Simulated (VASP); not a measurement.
# LiGa: cell size against the level of theory, part 3 of 3

Aim: relax LiGa at several levels and hold each cell against experiment. LASPH is on for some levels and off for others; the table marks which. The start is a cell from a database of measured crystal structures.

VASP 6.6.1, plane waves and PAW; the level of theory is named at each step.

Still holding for the runs below: The k-mesh is coarse for a metal.

So far. Step 4 (Relaxation with PBE): It ends at 15.10 Å³/atom, +2.9 % from the start, with 0.10 GPa left. The conventional cell has a = 6.228 Å. Step 5 (Relaxation with r2SCAN): It ends at 14.60 Å³/atom, -0.5 % from the start, with -0.04 GPa left. The conventional cell has a = 6.158 Å.

### Step 6. Relaxation with PBEsol + D3(BJ)

This step: PBEsol with D3(BJ); plane waves and PAW (Li_sv, Ga_d) (VASP 6.6.1).

A dispersion term adds the long-range attraction that semilocal functionals lack. D3 with Becke-Johnson damping keeps a finite attraction at short range.

Contents of INCAR:

```
SYSTEM = LiGa
PREC = Accurate
ENCUT = 700
EDIFF = 1E-06
NELM = 100
ISMEAR = -1
SIGMA = 0.05
LREAL = .FALSE.
ALGO = Normal
GGA = PS
IVDW = 12
NBANDS = 22
LORBIT = 11
LWAVE = .FALSE.
LCHARG = .FALSE.
KPAR = 2
IBRION = 2
NSW = 60
ISIF = 3
EDIFFG = -0.01
```

Contents of POSCAR:

```
LiGa
1.0
    0.0000000000      3.0845000000      3.0845000000
    3.0845000000      0.0000000000      3.0845000000
    3.0845000000      3.0845000000      0.0000000000
Li Ga
2 2
Direct
    0.5000000000      0.5000000000      0.5000000000
    0.7500000000      0.7500000000      0.7500000000
    0.0000000000      0.0000000000      0.0000000000
    0.2500000000      0.2500000000      0.2500000000
```

Contents of KPOINTS:

```
Automatic mesh
0
Gamma
6 6 6
0 0 0
```

The projector-augmented-wave data sets are Li_sv and Ga_d (PBE family, release 64).

Run with:

```sh
> mpirun -np 2 vasp_std
```

The program printed:

```text
[banner, memory and clock lines left out]
running    2 mpi-ranks, on    1 nodes
[...]
[... a notice as in an earlier step ...]

 LDA part: xc-table for (Slater+PW92), standard interpolation
 POSCAR, INCAR and KPOINTS ok, starting setup
[...]
entering main loop
       N       E                     dE             d eps       ncg     rms          rms(c)
[... 13 cycles as in an earlier step ...]
   1 F= -.13084059E+02 E0= -.13081253E+02  d E =-.130841E+02
[...]
N       E                     dE             d eps       ncg     rms          rms(c)
DAV:   1    -0.128367028199E+02   -0.88768E+00   -0.10531E+01   770   0.440E+01    0.563E+00
DAV:   2    -0.121057306312E+02    0.73097E+00   -0.17186E+00   842   0.216E+01    0.242E+00
DAV:   3    -0.119649453574E+02    0.14079E+00   -0.10829E-01   982   0.396E+00    0.813E-01
DAV:   4    -0.119397304844E+02    0.25215E-01   -0.18333E-02   858   0.165E+00    0.419E-02
DAV:   5    -0.119398244567E+02   -0.93972E-04   -0.11392E-03  1072   0.196E-01    0.234E-02
[...]
DAV:   8    -0.119398214261E+02   -0.91864E-06   -0.87992E-06   998   0.151E-02
   2 F= -.13137675E+02 E0= -.13135371E+02  d E =-.536168E-01
 trial-energy change:   -0.053617  1 .order   -0.052570   -0.077110   -0.028031
 step:   1.4802(harm=  1.5711)  dis= 0.00000  next Energy=   -13.144521 (dE=-0.605E-01)
[...]
N       E                     dE             d eps       ncg     rms          rms(c)
DAV:   1    -0.121240178183E+02   -0.18420E+00   -0.25095E+00   764   0.224E+01    0.270E+00
DAV:   2    -0.119550663651E+02    0.16895E+00   -0.37059E-01   842   0.971E+00    0.119E+00
DAV:   3    -0.119206288843E+02    0.34437E-01   -0.30929E-02   998   0.227E+00    0.367E-01
DAV:   4    -0.119150203953E+02    0.56085E-02   -0.48030E-03   910   0.903E-01    0.150E-02
DAV:   5    -0.119150392917E+02   -0.18896E-04   -0.21864E-04  1084   0.993E-02    0.986E-03
DAV:   6    -0.119150407805E+02   -0.14888E-05   -0.65056E-06   886   0.171E-02    0.886E-03
DAV:   7    -0.119150376939E+02    0.30866E-05   -0.29637E-06   866   0.184E-02    0.160E-03
DAV:   8    -0.119150373824E+02    0.31155E-06   -0.24649E-06   786   0.971E-03
   3 F= -.13144644E+02 E0= -.13142439E+02  d E =-.605855E-01
[...]
reached required accuracy - stopping structural energy minimisation
```

Wall time 24 s (2 MPI ranks of Intel Xeon 6975P-C (Granite Rapids), shared host); peak memory 0.49 GiB.

OUTCAR, selected parts (step 6):

```text
 Edisp (eV)   -1.19785

 Edisp (eV)   -1.22961

  Total      -0.00753    -0.00753    -0.00753     0.00000     0.00000    -0.00000
  in kB      -0.22238    -0.22238    -0.22238     0.00000     0.00000    -0.00000
  external pressure =       -0.22 kB  Pullay stress =        0.00 kB

 POSITION                                       TOTAL-FORCE (eV/Angst)
 -----------------------------------------------------------------------------------
      3.00411      3.00411      3.00411        -0.000000     -0.000000     -0.000000
      4.50617      4.50617      4.50617         0.000000      0.000000      0.000000
      0.00000      0.00000      0.00000         0.000000      0.000000      0.000000
      1.50206      1.50206      1.50206        -0.000000     -0.000000     -0.000000
 -----------------------------------------------------------------------------------
    total drift:                               -0.000000      0.000000      0.000000

  FREE ENERGIE OF THE ION-ELECTRON SYSTEM (eV)
  ---------------------------------------------------
  free  energy   TOTEN  =       -13.1446441159 eV

  energy  without entropy=      -13.1402339860  energy(sigma->0) =      -13.14243905

[... 2 parts as in an earlier step ...]

[... 2 further parts left out ...]
[key lines of the parts left out:]
E-fermi :   6.1519
```

Dispersion corrections of this kind ignore metallic screening and tend to overbind metals.

It ends at 13.56 Å³/atom, -7.6 % from the start, with -0.02 GPa left. The conventional cell has a = 6.008 Å. Against plain PBEsol, the dispersion term moves a by -2.0 %.

### Step 7. The cells as a table

This step: relaxed cells at several levels; plane waves and PAW (VASP 6.6.1).

This step runs nothing: it gathers the runs above.

Lengths are those of the conventional cell; cost is the wall time of each run, as given at its step, times its ranks, without the set-up around it; LASPH differs between rows, which moves results and costs too. Results by level, by row:

```
          level  volume (Å³/atom)  change from the start (%)  a (Å)  cost (core minutes)  LASPH
         PBEsol             14.42                       -1.7  6.133                    1    off
            LDA             13.75                       -6.3  6.037                0.733    off
            PBE              15.1                        2.9  6.228                0.967    off
         r2SCAN              14.6                       -0.5  6.158                 1.97     on
PBEsol + D3(BJ)             13.56                       -7.6  6.008                  0.8    off
```

### Step 8. Results

```yaml
volume_pbesol: 14.42 Å³/atom
volume_lda: 13.75 Å³/atom
volume_pbe: 15.10 Å³/atom
volume_r2scan: 14.60 Å³/atom
volume_pbesol_d3_bj: 13.56 Å³/atom
```

What this shows: For LiGa the levels give volumes between 13.56 Å³/atom (PBEsol + D3(BJ)) and 15.10 Å³/atom (PBE), a spread of 11.4 %, while the cost of the finished runs spans a factor of 2.7. Against the volume of the start, a cell from experiment, r2SCAN comes nearest (-0.5 %) and PBEsol + D3(BJ) lies farthest (-7.6 %); thermal expansion is in that cell alone. Within 2 % of it: PBEsol and r2SCAN. The costs hold the number of ionic steps as well as the price of the functional. Adding D3(BJ) to PBEsol changes the volume by -6.0 % (a by -2.0 %). Pairwise corrections of the D and TS kind ignore the screening in a metal, so they may overbind here. Within 0.02 Å all end in space group Fd-3m; the runs can't lower the symmetry of the start. The k-sampling is coarse for a metal, so the Fermi level, pressures and the shape of the cell carry errors. LASPH is on for some levels and off for others, so differences between them are not the functional's alone. Each is a single relaxation on the plane waves of the start cell, so larger changes of volume carry a basis-set error that was not tested here. Zero-point and thermal expansion are not included.

[Lines on the potential files, build, host, timing and source positions are cut from VASP's logs without a mark.]

[Logs are printed without paths, hosts, clocks, repeated set-up lines and the standing remarks that a program may print on its own settings, such as how far it seeks lower states.]

[Hosts, paths, dates, database ids (printed as entryN), source tags and the programs' standing remarks are cut or masked in the printed files.]

[A measured line is paired with the nearest computed mode of its activity, which favours agreement.]

[In band tables of VASP the shares of atoms and orbitals are scaled to a sum of 1 inside the atoms' spheres.]
